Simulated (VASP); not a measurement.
# Ba3Al4Pt4 (Cmcm) in VASP: electric field gradients with PBEsol

Aim: the electric field gradients of Ba3Al4Pt4 with PBEsol.

All numbers are computed with VASP 6.6.1; they aren't measurements. Logs are shortened: lines on timing, memory, paths and dates and some standing lists are left out, and cuts for length are marked.

### Step 1. The cell of the first run

The structure is orthorhombic, space group Cmcm (No. 63). The conventional cell has a = 10.894 Å, b = 8.230 Å, c = 11.967 Å, α = 90.00°, β = 90.00°, γ = 90.00°. Ba (site symmetry 2) has 8 Pt at 3.41 to 4.15 Å and 8 Al at 3.51 to 4.31 Å and 4 Ba at 3.83 to 4.17 Å within 4.5 Å. Within 4.5 Å of Ba (site symmetry m2m) lie 8 Pt at 3.34 to 4.50 Å and 6 Al at 3.42 to 4.11 Å and 4 Ba at 3.83 Å. Al (site symmetry m) has 4 Pt at 2.54 to 2.61 Å and 3 Al at 2.95 Å and 3 Ba at 3.42 to 3.60 Å within 3.7 Å. Al (site symmetry m) has 4 Pt at 2.51 to 2.56 Å and 4 Al at 2.95 to 3.43 Å and 3 Ba at 3.42 to 3.51 Å within 3.6 Å. Within 3.5 Å of Pt (site symmetry m) lie 4 Al at 2.54 to 2.56 Å and 3 Ba at 3.34 to 3.41 Å. Pt (site symmetry m) has 4 Al at 2.51 to 2.61 Å and 1 Ba at 3.40 Å within 3.4 Å.

### Step 2. Electric field gradients, PBEsol

The input, INCAR:

```
SYSTEM = Ba3Al4Pt4
PREC = Accurate
ENCUT = 400
EDIFF = 1E-8
ISMEAR = -1
SIGMA = 0.05
LREAL = .False.
LASPH = .True.
NELM = 120
ALGO = Normal
ISIF = 2
LWAVE = .False.
LCHARG = .False.
GGA = PS
LEFG = .True.
NBANDS = 99
GGA_COMPAT = .False.
```

The input, KPOINTS:

```
Automatic mesh
0
Gamma
  2 2 1
  0 0 0
```

The input, POSCAR:

```
Ba3Al4Pt4
1.0
    5.4472450000     -4.1149320000      0.0000000000
    5.4472450000      4.1149320000      0.0000000000
    0.0000000000      0.0000000000     11.9665710000
Ba Al Pt
6 8 8
Direct
    0.2187420000      0.2187420000      0.5000000000
    0.2187420000      0.2187420000      0.0000000000
    0.7812580000      0.7812580000      0.5000000000
    0.7812580000      0.7812580000      0.0000000000
    0.9766110000      0.0233890000      0.2500000000
    0.0233890000      0.9766110000      0.7500000000
    0.2159390000      0.5135430000      0.2500000000
    0.5135430000      0.2159390000      0.7500000000
    0.7840610000      0.4864570000      0.7500000000
    0.4864570000      0.7840610000      0.2500000000
    0.6026560000      0.3973440000      0.3754210000
    0.3973440000      0.6026560000      0.6245790000
    0.6026560000      0.3973440000      0.1245790000
    0.3973440000      0.6026560000      0.8754210000
    0.8394480000      0.5327190000      0.2500000000
    0.5327190000      0.8394480000      0.7500000000
    0.1605520000      0.4672810000      0.7500000000
    0.4672810000      0.1605520000      0.2500000000
    0.6995510000      0.3004490000      0.9261000000
    0.3004490000      0.6995510000      0.0739000000
    0.6995510000      0.3004490000      0.5739000000
    0.3004490000      0.6995510000      0.4261000000
```

Potentials or basis: VASP PAW PBE potentials, release 64 (Ba_sv, Al, Pt).

The run is started by

```
cat potpaw_PBE.64/Ba_sv/POTCAR potpaw_PBE.64/Al/POTCAR potpaw_PBE.64/Pt/POTCAR > POTCAR
mpirun -np 1 vasp_std > vasp.out
```

OUTCAR:

```text
SYSTEM = Ba3Al4Pt4
   PREC = Accurate
   ENCUT = 400
   EDIFF = 1E-8
   ISMEAR = -1
   LREAL = .False.
   LASPH = .True.
   NELM = 120
   ISIF = 2
   GGA = PS

 ion  position               nearest neighbor table
   1  0.219  0.219  0.500-  17 3.41  18 3.41  11 3.51  12 3.51  22 3.55  21 3.55  21 3.59  22 3.59
                             7 3.60   8 3.60   5 3.83   6 3.83   3 4.17   3 4.17
   2  0.219  0.219  0.000-  17 3.41  18 3.41  13 3.51  14 3.51  20 3.55  19 3.55  19 3.59  20 3.59
                             7 3.60   8 3.60   5 3.83   6 3.83   4 4.17   4 4.17
   3  0.781  0.781  0.500-  15 3.41  16 3.41  11 3.51  12 3.51  22 3.55  21 3.55  21 3.59  22 3.59
                             9 3.60  10 3.60   5 3.83   6 3.83   1 4.17   1 4.17
   4  0.781  0.781  0.000-  15 3.41  16 3.41  13 3.51  14 3.51  20 3.55  19 3.55  19 3.59  20 3.59
                             9 3.60  10 3.60   5 3.83   6 3.83   2 4.17   2 4.17
   5  0.977  0.023  0.250-  15 3.34  18 3.34  22 3.40  20 3.40   7 3.42  10 3.42  11 3.42  13 3.42
                            15 3.72  18 3.72   1 3.83   2 3.83   3 3.83   4 3.83
   6  0.023  0.977  0.750-  16 3.34  17 3.34  21 3.40  19 3.40   9 3.42   8 3.42  12 3.42  14 3.42
                            16 3.72  17 3.72   1 3.83   2 3.83   3 3.83   4 3.83
   7  0.216  0.514  0.250-  15 2.54  18 2.55  20 2.61  22 2.61  10 2.95  11 2.95  13 2.95   5 3.42
                             2 3.60   1 3.60
   8  0.514  0.216  0.750-  16 2.54  17 2.55  19 2.61  21 2.61   9 2.95  12 2.95  14 2.95   6 3.42
                             2 3.60   1 3.60
   9  0.784  0.486  0.750-  17 2.54  16 2.55  19 2.61  21 2.61   8 2.95  12 2.95  14 2.95   6 3.42
[... 19 lines left out ...]
  19  0.700  0.300  0.926-  13 2.51  14 2.56   8 2.61   9 2.61   6 3.40   2 3.55   4 3.55   2 3.59
                             4 3.59
  20  0.300  0.700  0.074-  14 2.51  13 2.56   7 2.61  10 2.61   5 3.40   2 3.55   4 3.55   2 3.59
                             4 3.59
  21  0.700  0.300  0.574-  11 2.51  12 2.56   8 2.61   9 2.61   6 3.40   1 3.55   3 3.55   1 3.59
                             3 3.59
  22  0.300  0.700  0.426-  12 2.51  11 2.56   7 2.61  10 2.61   5 3.40   1 3.55   3 3.55   1 3.59
                             3 3.59

  LATTYP: Found a base centered orthorhombic cell.
 ALAT       =     8.2298640000
 B/A-ratio  =     1.3237752167
 C/A-ratio  =     1.4540423754

  Lattice vectors:

 A1 = (  -5.4472450000,  -4.1149320000,   0.0000000000)
 A2 = (   5.4472450000,  -4.1149320000,   0.0000000000)
 A3 = (   0.0000000000,   0.0000000000,  11.9665710000)

Analysis of symmetry for initial positions (statically):
=====================================================================
 Subroutine PRICEL returns:
 Original cell was already a primitive cell.

 Routine SETGRP: Setting up the symmetry group for a
 base centered orthorhombic supercell.

 Subroutine GETGRP returns: Found  8 space group operations
 (whereof  4 operations were pure point group operations)
 out of a pool of  8 trial point group operations.

The static configuration has the point symmetry C_2h.
 The point group associated with its full space group is D_2h.

Analysis of symmetry for dynamics (positions and initial velocities):
=====================================================================
 Subroutine PRICEL returns:
 Original cell was already a primitive cell.

 Routine SETGRP: Setting up the symmetry group for a
 base centered orthorhombic supercell.

 Subroutine GETGRP returns: Found  8 space group operations
 (whereof  4 operations were pure point group operations)
 out of a pool of  8 trial point group operations.

The dynamic configuration has the point symmetry C_2h.
 The point group associated with its full space group is D_2h.

 Subroutine INISYM returns: Found  8 space group operations
 (whereof  4 operations are pure point group operations),
 and found     1 'primitive' translations

----------------------------------------------------------------------------------------

                                     Primitive cell

  volume of cell :     536.4624

  direct lattice vectors                    reciprocal lattice vectors
[... 116 lines left out ...]
   NELECT =     164.0000    total number of electrons
   NUPDOWN=      -1.0000    fix difference up-down
   EMIN   =  10.00;   EMAX   =-10.00  energy-range for DOS
   EFERMI =   0.00;   METHOD = LEGACY
   ISMEAR =    -1;   SIGMA  =   0.05  broadening in eV -4-tet -1-fermi 0-gaus
   EFERMI_NEDOS =   21; number of points for ismear=-14 and -15
   IALGO  =     38    algorithm
   IMIX   =      4    mixing-type and parameters
     AMIX     =   0.40;   BMIX     =  1.00
     AMIX_MAG =   1.60;   BMIX_MAG =  1.00
  volume/ion in A,a.u.               =      24.38       164.56
  Fermi-wavevector in a.u.,A,eV,Ry     =   1.102833  2.084052 16.547953  1.216240
  Thomas-Fermi vector in A             =   2.239282
   LORBIT       =      0    0 simple, 1 ext, 2 COOP (PROOUT), +10 PAW based schemes
   GGA     = PS    functional components
   LHFCALC =     F    Hartree Fock is set to
   AEXX    =    0.0000 exact exchange contribution
   IVDW    =     0    specifies the selected vdW correction
   LEPSILON=     F    determine dielectric tensor
   LRPA    =     F    only Hartree local field effects (RPA)
 non-spin polarized calculation
  energy-cutoff  :      400.00
  volume of cell :      536.46
 maximum number of plane-waves:      9775
 NGX is ok and might be reduce to    48
   NGX = 23   NGY = 23   NGZ = 39

 number of electron     164.0000003 magnetization

 Free energy of the ion-electron system (eV)
  ---------------------------------------------------
  ext. energy  EPLUGINS =         0.00000000
  ---------------------------------------------------
  free energy    TOTEN  =      -118.62834332 eV

  energy without entropy =     -118.41454280  energy(sigma->0) =     -118.52144306

 E-fermi :   5.3727     XC(G=0): -10.1053

 val. band max:        5.3697070929   @ k =   0.5000   0.5000   0.0000
 cond. band min:       5.4187465663   @ k =   0.5000   0.5000   0.0000
 fundamental gap:      0.0490394734
 Fermi energy:         5.3727481315

 k-point     1 :       0.0000    0.0000    0.0000
  band No.  band energies     occupation
      1     -22.6280      2.00000
      2     -22.6020      2.00000
      3     -22.5663      2.00000
      4     -22.5658      2.00000
      5     -22.4766      2.00000
      6     -22.4503      2.00000
[... 280 lines left out ...]
     93       7.1956      0.00000
     94       7.2328      0.00000
 [bands above 94 left out]

------------------------ aborting loop because EDIFF is reached ----------------------------------------

  FORCE on cell =-STRESS in cart. coord.  units (eV):
  Direction    XX          YY          ZZ          XY          YZ          ZX
  --------------------------------------------------------------------------------------
  -------------------------------------------------------------------------------------
  Total      -11.0922438     -9.6697270     -8.7121505      0.0000000      0.0000000      0.0000000
  in kB      -33.1276553    -28.8792232    -26.0193630      0.0000000      0.0000000      0.0000000
  external PRESSURE =     -29.3420805 kB  Pullay stress =       0.0000000 kB

 VOLUME and BASIS-vectors are now :
 -----------------------------------------------------------------------------
  energy-cutoff  :      400.00
  volume of cell :      536.46
      direct lattice vectors                 reciprocal lattice vectors
     5.447245000 -4.114932000  0.000000000     0.091789519 -0.121508691  0.000000000
     5.447245000  4.114932000  0.000000000     0.091789519  0.121508691  0.000000000
     0.000000000  0.000000000 11.966571000     0.000000000  0.000000000  0.083566128

 POSITION                                       TOTAL-FORCE (eV/Angst)
 -----------------------------------------------------------------------------------
      2.38308      0.00000      5.98329         0.083111     -0.000000     -0.000000
      2.38308      0.00000      0.00000         0.083111     -0.000000     -0.000000
      8.51141      0.00000      5.98329        -0.083111     -0.000000     -0.000000
      8.51141      0.00000      0.00000        -0.083111     -0.000000     -0.000000
      5.44724     -3.92244      2.99164        -0.000000     -0.032401     -0.000000
      5.44724      3.92244      8.97493        -0.000000      0.032401     -0.000000
[... 14 lines left out ...]
      5.44724     -1.64228      6.86762        -0.000000      0.091187      0.037762
      5.44724      1.64228      5.09896        -0.000000     -0.091187     -0.037762
 -----------------------------------------------------------------------------------
    total drift:                               -0.000000      0.000000      0.000000

  FREE ENERGIE OF THE ION-ELECTRON SYSTEM (eV)
  ---------------------------------------------------
  free  energy   TOTEN  =      -118.6283433167 eV

  energy  without entropy=     -118.4145427985  energy(sigma->0) =     -118.52144306

 Electric field gradients (V/A^2)
---------------------------------------------------------------------
 ion       V_xx      V_yy      V_zz      V_xy      V_xz      V_yz
---------------------------------------------------------------------
   1     -18.616    15.504     3.112     0.000    -0.000   -34.575
   2     -18.616    15.504     3.112     0.000    -0.000    34.575
   3     -18.616    15.504     3.112    -0.000    -0.000   -34.575
   4     -18.616    15.504     3.112    -0.000     0.000    34.575
   5      49.187  -190.564   141.377    -0.000    -0.000     0.000
   6      49.187  -190.564   141.377    -0.000    -0.000     0.000
[... 14 lines left out ...]
  21     179.769    79.717  -259.486     0.000     0.000   -27.349
  22     179.769    79.717  -259.486     0.000     0.000   -27.349
---------------------------------------------------------------------

 Electric field gradients after diagonalization (V/A^2)
 (convention: |V_zz| > |V_xx| > |V_yy|)
----------------------------------------------------------------------
 ion       V_xx      V_yy      V_zz     asymmetry (V_yy - V_xx)/ V_zz
----------------------------------------------------------------------
   1     -25.818   -18.616    44.434       0.162
   2     -25.818   -18.616    44.434       0.162
   3     -25.818   -18.616    44.434       0.162
   4     -25.818   -18.616    44.434       0.162
   5     141.377    49.187  -190.564       0.484
   6     141.377    49.187  -190.564       0.484
[... 14 lines left out ...]
  21     179.769    81.907  -261.677       0.374
  22     179.769    81.907  -261.677       0.374
----------------------------------------------------------------------

           NMR quadrupolar parameters

 Cq : quadrupolar parameter    Cq=e*Q*V_zz/h
 eta: asymmetry parameters     (V_yy - V_xx)/ V_zz
 Q  : nuclear electric quadrupole moment in mb (millibarn)
----------------------------------------------------------------------
 ion       Cq(MHz)       eta       Q (mb)
----------------------------------------------------------------------
   1       0.107       0.162       1.000
   2       0.107       0.162       1.000
   3       0.107       0.162       1.000
   4       0.107       0.162       1.000
   5      -0.461       0.484       1.000
   6      -0.461       0.484       1.000
[... 14 lines left out ...]
  21      -0.633       0.374       1.000
  22      -0.633       0.374       1.000
----------------------------------------------------------------------
```

Run time: 7.2 min. Hardware: 1 thread of Intel Xeon 8481C, shared host; peak memory 0.48 GiB.

What came out:

```
Free energy                             : -118.6283 eV
Pressure                                : -2.9 GPa
Largest force                           : 0.271 eV/Å
Band gap on the k mesh                  : zero (bands 82 and 83 overlap by 0.16 eV)
Largest electric field gradient by atom : Ba +44.4, -190.6 (each value once); Al -9.8, -10.3 (each value once); Pt -255.3, -261.7 (each value once) V/Å²
```

Forces in eV/Å, atoms in the order of the input:
```
Ba   0.083  0.000  0.000
Ba   0.083  0.000  0.000
Ba  -0.083  0.000  0.000
Ba  -0.083  0.000  0.000
Ba   0.000 -0.032  0.000
Ba   0.000  0.032  0.000
Al   0.128  0.182  0.000
Al   0.128 -0.182  0.000
Al  -0.128 -0.182  0.000
Al  -0.128  0.182  0.000
Al   0.000 -0.195  0.166
Al   0.000  0.195 -0.166
Al   0.000 -0.195 -0.166
Al   0.000  0.195  0.166
Pt  -0.232  0.142  0.000
Pt  -0.232 -0.142  0.000
Pt   0.232 -0.142  0.000
Pt   0.232  0.142  0.000
Pt   0.000  0.091 -0.038
Pt   0.000 -0.091  0.038
Pt   0.000  0.091  0.038
Pt   0.000 -0.091 -0.038
```

Electric field gradients, principal values (V/Å²):
```
 atom    least   middle  greatest (by size)
 1 Ba  -18.616  -25.818              44.434
 2 Ba  -18.616  -25.818              44.434
 3 Ba  -18.616  -25.818              44.434
 4 Ba  -18.616  -25.818              44.434
 5 Ba   49.187  141.377            -190.564
 6 Ba   49.187  141.377            -190.564
 7 Al    4.200    5.604              -9.804
 8 Al    4.200    5.604              -9.804
 9 Al    4.200    5.604              -9.804
10 Al    4.200    5.604              -9.804
11 Al    4.624    5.719             -10.343
12 Al    4.624    5.719             -10.343
13 Al    4.624    5.719             -10.343
14 Al    4.624    5.719             -10.343
15 Pt  117.519  137.778            -255.297
16 Pt  117.519  137.778            -255.297
17 Pt  117.519  137.778            -255.297
18 Pt  117.519  137.778            -255.297
19 Pt   81.907  179.769            -261.677
20 Pt   81.907  179.769            -261.677
21 Pt   81.907  179.769            -261.677
22 Pt   81.907  179.769            -261.677
```

Caveat: the k points lie up to 0.53 Å⁻¹ apart; without QUAD_EFG the Cq values of the log hold for a quadrupole moment of 1 mb, not for the nuclei; the PAW data sets were made with another functional, which shifts forces and pressure a little; spin-orbit coupling is left out, which moves the levels of the heavy elements.

The gap in the log of VASP goes by the Fermi energy; the results here count the filled bands.